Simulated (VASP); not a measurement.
# Si16C16N (a cell with a defect) in VASP: single point with PBE

Aim: the single point of Si16C16N (a cell with a defect) with PBE.

All numbers are computed with VASP 6.6.1; they aren't measurements. Logs are shortened: lines on timing, memory, paths and dates and some standing lists are left out, and cuts for length are marked.

### 1 The cell of the first run

The cell holds a defect, 33 atoms: a = 7.586 Å, b = 7.586 Å, c = 7.586 Å, α = 109.47°, β = 109.47°, γ = 109.47°.

### 2 Single point, PBE, collinear spin

File INCAR:

```
SYSTEM = Si16C16N
PREC = Accurate
ENCUT = 520
EDIFF = 1E-6
ISMEAR = 0
SIGMA = 0.01
LREAL = Auto
LASPH = .TRUE.
NELM = 200
ALGO = Normal
ISIF = 2
LWAVE = .FALSE.
LCHARG = .FALSE.
ISPIN = 2
MAGMOM = 0 0 0 0 0 0.01 0 0.01 0.01 0.01 0.01 0.01 0.01 0 0.01 0 0.01 -0.14 0.01 -0.14 0 0 0.14 0.14 0.01 0.03 0.01 0.03 0 0.14 0.14 0 0.31
LORBIT = 11
NUPDOWN = 1.0
GGA = PE
NBANDS = 92
GGA_COMPAT = .FALSE.
```

File KPOINTS:

```
Automatic mesh
0
Gamma
  1 1 1
  0.25 0.25 0.25
```

File POSCAR:

```
Si16C16N
1.0
   -4.3797050000      4.3797050000     -4.3797050000
    4.3797050000      4.3797050000      4.3797050000
    4.3797050000     -4.3797050000     -4.3797050000
Si C N
16 16 1
Direct
   -0.0000698248     -0.0046014707      0.7486372653
   -0.0000502046      0.2485949802      0.4953829592
   -0.0000983083      0.5000796795      0.2487208144
   -0.0000912154      0.7485718034      0.0001804178
    0.2531422519      0.0045419991      0.5046025775
    0.2513259571      0.2470033241      0.2514024757
    0.2487420973      0.4998146643     -0.0000973874
    0.2514014463      0.7514095692      0.7469898472
    0.5043829999      0.0044320809      0.2530132099
    0.4956340551      0.2485301069      0.0000599344
    0.4955730399      0.4999954324      0.7485634861
    0.5043457667      0.7529775027      0.5044326826
    0.7485343512     -0.0043454212      0.0000335337
    0.7512180539      0.2511468546      0.7512348843
    0.7484816409      0.4999580115      0.4955729650
    0.7467827957      0.7514071410      0.2514619444
   -0.0000952562      0.0007202495      0.0000836299
   -0.0001620190      0.2370240536      0.7371275332
   -0.0000509587      0.5000279892      0.5007427217
   -0.0000410151      0.7627334371      0.2628338300
    0.2500537815     -0.0000339069      0.7501010310
    0.2500470339      0.2501044358      0.5000164729
    0.2624428687      0.4999089054      0.2625316954
    0.2625315238      0.7625691601      0.0000126661
    0.4991139853     -0.0008632892      0.4991861581
    0.4999758920      0.2500443067      0.2500420441
    0.5008260579      0.4999435709      0.0000179053
    0.4999542030      0.7499748779      0.7500110138
    0.7498802063      0.0000081263      0.2499305971
    0.7374735554      0.2374608138     -0.0000311466
    0.7374533677      0.4998633462      0.7375421862
    0.7498239659      0.7498405187      0.4999870906
    0.0005882675      0.5000661622      0.0002249675
```

Potentials or basis: VASP PAW PBE potentials, release 64 (Si, C, N).

Run with:

```bash
cat potpaw_PBE.64/Si/POTCAR potpaw_PBE.64/C/POTCAR potpaw_PBE.64/N/POTCAR > POTCAR
mpirun -np 1 vasp_std > vasp.out
```

OUTCAR:

```text
SYSTEM = Si16C16N
   PREC = Accurate
   ENCUT = 520
   EDIFF = 1E-6
   ISMEAR = 0
   LREAL = Auto
   LASPH = .TRUE.
   NELM = 200
   ISIF = 2
   ISPIN = 2
   LORBIT = 11
   NUPDOWN = 1.0
   GGA = PE

 ion  position               nearest neighbor table
   1  1.000  0.995  0.749-  18 1.86  32 1.88  21 1.88  17 1.89  15 3.07   8 3.07  12 3.07  10 3.07
                            16 3.08   5 3.08   4 3.09   6 3.11  13 3.11   7 3.12  14 3.12   2 3.14
   2  1.000  0.249  0.495-  18 1.87  29 1.88  22 1.88  19 1.89  13 3.07   6 3.07   9 3.07  11 3.07
                            16 3.08   5 3.08   3 3.09   8 3.11  15 3.11   7 3.13  14 3.13   1 3.14
   3  1.000  0.500  0.249-  33 1.89  19 1.91  30 1.96  20 1.96  23 1.96   4 3.08  14 3.08   7 3.08
                             2 3.09   8 3.09  15 3.09  10 3.12  13 3.12  12 3.12  16 3.12   5 3.12
   4  1.000  0.749  0.000-  33 1.89  17 1.91  20 1.96  31 1.96  24 1.96   3 3.08  14 3.08   7 3.08
                             1 3.09   6 3.09  13 3.09  11 3.12  16 3.12   5 3.12   9 3.12  15 3.13
   5  0.253  0.005  0.505-  20 1.86  21 1.88  22 1.88  25 1.89  11 3.07  10 3.07   8 3.07   6 3.07
                             1 3.08   2 3.08  14 3.09  12 3.11   9 3.11   4 3.12   3 3.12  16 3.14
   6  0.251  0.247  0.251-  23 1.86  22 1.88  26 1.88  17 1.89   2 3.07   9 3.07  10 3.07   5 3.07
                            15 3.08  11 3.08   4 3.09   1 3.11  13 3.11   7 3.12   3 3.12  12 3.13
   7  0.249  0.500  1.000-  33 1.88  27 1.91  23 1.96  24 1.96  18 1.96  14 3.08   4 3.08   3 3.08
                            16 3.08  11 3.09  10 3.09   6 3.12   1 3.12   8 3.12   2 3.13  12 3.13
   8  0.251  0.751  0.747-  24 1.86  21 1.88  28 1.88  19 1.89   1 3.07  12 3.07   5 3.07  11 3.07
                            10 3.08  13 3.08   3 3.09   2 3.11  15 3.12   7 3.12   4 3.13   9 3.13
   9  0.504  0.004  0.253-  24 1.86  29 1.88  26 1.88  25 1.89  16 3.07  15 3.07   2 3.07   6 3.07
[... 18 lines left out ...]
  20  1.000  0.763  0.263-   5 1.86  16 1.86   4 1.96   3 1.96
  21  0.250  1.000  0.750-   8 1.88  10 1.88   5 1.88   1 1.88
  22  0.250  0.250  0.500-  11 1.88   6 1.88   2 1.88   5 1.88
[... 9 lines left out ...]
  32  0.750  0.750  0.500-  15 1.88  12 1.88  16 1.88   1 1.88
  33  0.001  0.500  0.000-   7 1.88   3 1.89   4 1.89  14 1.89

  LATTYP: Found a body centered cubic cell.
 ALAT       =     8.7594100000

  Lattice vectors:

 A1 = (  -4.3797050000,   4.3797050000,  -4.3797050000)
 A2 = (   4.3797050000,   4.3797050000,   4.3797050000)
 A3 = (   4.3797050000,  -4.3797050000,  -4.3797050000)

Analysis of symmetry for initial positions (statically):
=====================================================================
 Subroutine PRICEL returns:
 Original cell was already a primitive cell.

 Routine SETGRP: Setting up the symmetry group for a
 body centered cubic supercell.

 Subroutine GETGRP returns: Found  1 space group operations
 (whereof  1 operations were pure point group operations)
 out of a pool of 48 trial point group operations.

The static configuration has the point symmetry C_1 .

[... 216 lines left out ...]
 cond. band min:       8.7905921165   @ k =   0.2500   0.2500   0.2500
 fundamental gap:      0.4117569556
 Fermi energy:         8.4330883687

 spin component 1

 k-point     1 :       0.2500    0.2500    0.2500
  band No.  band energies     occupation
      1      -9.1419      1.00000
      2      -6.1166      1.00000
      3      -6.1157      1.00000
      4      -6.0564      1.00000
      5      -4.8267      1.00000
      6      -3.6163      1.00000
[... 70 lines left out ...]
     77      12.5802      0.00000
     78      12.5807      0.00000
 Fermi energy:         8.4330883687

 spin component 2

 k-point     1 :       0.2500    0.2500    0.2500
  band No.  band energies     occupation
      1      -8.8184      1.00000
      2      -6.1072      1.00000
      3      -6.0461      1.00000
      4      -6.0451      1.00000
      5      -4.7519      1.00000
      6      -3.5996      1.00000
[... 70 lines left out ...]
     77      12.6105      0.00000
     78      12.7450      0.00000
 [bands above 78 left out]

------------------------ aborting loop because EDIFF is reached ----------------------------------------

  FORCE on cell =-STRESS in cart. coord.  units (eV):
  Direction    XX          YY          ZZ          XY          YZ          ZX
  --------------------------------------------------------------------------------------
  -------------------------------------------------------------------------------------
  Total       11.2896280     11.3604583     11.3696982      0.0036227     -0.0004670      0.0139990
  in kB       53.8264388     54.1641415     54.2081956      0.0172720     -0.0022268      0.0667439
  external PRESSURE =      54.0662586 kB  Pullay stress =       0.0000000 kB

 VOLUME and BASIS-vectors are now :
 -----------------------------------------------------------------------------
  energy-cutoff  :      520.00
  volume of cell :      336.04
      direct lattice vectors                 reciprocal lattice vectors
    -4.379705000  4.379705000 -4.379705000     0.000000000  0.114162940 -0.114162940
     4.379705000  4.379705000  4.379705000     0.114162940  0.114162940  0.000000000
     4.379705000 -4.379705000 -4.379705000     0.114162940  0.000000000 -0.114162940

 POSITION                                       TOTAL-FORCE (eV/Angst)
 -----------------------------------------------------------------------------------
      3.25896      5.46014     -3.29866        -0.004189     -0.001722     -0.005100
     -1.12108      3.29863     -5.46034         0.009107     -0.007308     -0.010659
     -1.09975      5.48015     -3.27840        -0.003387     -0.000540     -0.000974
     -1.09999      7.65704     -1.10157        -0.000282      0.012379      0.012638
      1.12121     -1.08143     -3.29881         0.000041     -0.006337      0.013912
      1.08214      1.08147     -1.12000        -0.008134     -0.001466     -0.001848
[... 25 lines left out ...]
      2.18987      4.37829     -2.18972         0.006637      0.009454      0.000463
      2.18855      2.19173      2.18658        -0.000654      0.000195      0.004657
 -----------------------------------------------------------------------------------
    total drift:                                0.003462     -0.006636      0.004212

  FREE ENERGIE OF THE ION-ELECTRON SYSTEM (eV)
  ---------------------------------------------------
  free  energy   TOTEN  =      -240.2977888156 eV

  energy  without entropy=     -240.2977888156  energy(sigma->0) =     -240.29778882

 total charge

# of ion       s       p       d       tot
------------------------------------------
    1        0.704   0.977   0.000   1.681
    2        0.704   0.977   0.000   1.681
    3        0.682   0.932   0.000   1.614
    4        0.682   0.932   0.000   1.614
    5        0.704   0.977   0.000   1.682
    6        0.704   0.978   0.000   1.682
[... 25 lines left out ...]
   32        0.832   1.724   0.000   2.556
   33        1.345   2.448   0.000   3.793
--------------------------------------------------
tot         25.931  45.056   0.000  70.987

 magnetization (x)

# of ion       s       p       d       tot
------------------------------------------
    1        0.001  -0.005   0.000  -0.004
    2        0.001  -0.005   0.000  -0.004
    3       -0.001   0.003   0.000   0.002
    4       -0.001   0.003   0.000   0.002
    5        0.001  -0.005   0.000  -0.004
    6        0.000   0.007   0.000   0.007
[... 25 lines left out ...]
   32       -0.000   0.001   0.000   0.001
   33        0.006   0.260   0.000   0.267
--------------------------------------------------
tot          0.051   0.573   0.000   0.624
```

stdout:

```text
POSCAR found type information on POSCAR SiC N
 POSCAR found :  3 types and      33 ions
 scaLAPACK will be used
 LDA part: xc-table for (Slater+PW92), standard interpolation
 POSCAR, INCAR and KPOINTS ok, starting setup
 FFT: planning ... GRIDC
 FFT: planning ... GRID_SOFT
 FFT: planning ... GRID
 WAVECAR not read
 entering main loop
```

Run time: 3.7 min. Hardware: 1 thread of AMD EPYC (Zen 3), shared host; peak memory 0.53 GiB.

What came out:

| Property | Result |
| --- | --- |
| Free energy | -240.2978 eV |
| Pressure | 5.4 GPa |
| Largest force | 0.027 eV/Å |
| Net moment | 1.00 μB per cell |
| Site moments | Si -0.00, +0.00, +0.01 (each value once); C +0.01, -0.12, +0.00, +0.12, +0.03 (each value once); N +0.27 μB |
| Valence electrons inside the program's atomic spheres | Si 1.68, 1.61 (each value once); C 2.54, 2.51, 2.56 (each value once); N 3.79 |

Forces in eV/Å, atoms in the order of the input:
```
Si  -0.004 -0.002 -0.005
Si   0.009 -0.007 -0.011
Si  -0.003 -0.001 -0.001
Si   0.000  0.012  0.013
Si   0.000 -0.006  0.014
Si  -0.008 -0.001 -0.002
Si   0.004  0.001  0.008
Si   0.001 -0.014 -0.005
Si   0.001 -0.011  0.005
Si   0.000  0.005  0.003
Si  -0.002  0.004 -0.013
Si  -0.006 -0.008  0.009
Si  -0.009  0.001  0.000
Si   0.005  0.008 -0.002
Si   0.007 -0.007 -0.021
Si  -0.008  0.011 -0.007
C    0.004  0.013  0.010
C   -0.009  0.010  0.009
C    0.014 -0.017 -0.014
C    0.015  0.000  0.002
C    0.008  0.001  0.010
C   -0.002 -0.014 -0.003
C    0.009  0.009 -0.002
C   -0.003 -0.008 -0.001
C   -0.014 -0.005  0.008
C   -0.005 -0.007  0.003
C   -0.012  0.010 -0.005
C    0.002  0.002 -0.002
C    0.000 -0.004 -0.006
C    0.003  0.011  0.004
C   -0.004  0.004 -0.003
C    0.007  0.009  0.000
N   -0.001  0.000  0.005
```

Caveat: the k points lie up to 1.01 Å⁻¹ apart, too coarse for converged energies, forces and pressures; the total moment is fixed, so each spin has its own Fermi level and the state may be an excited one.
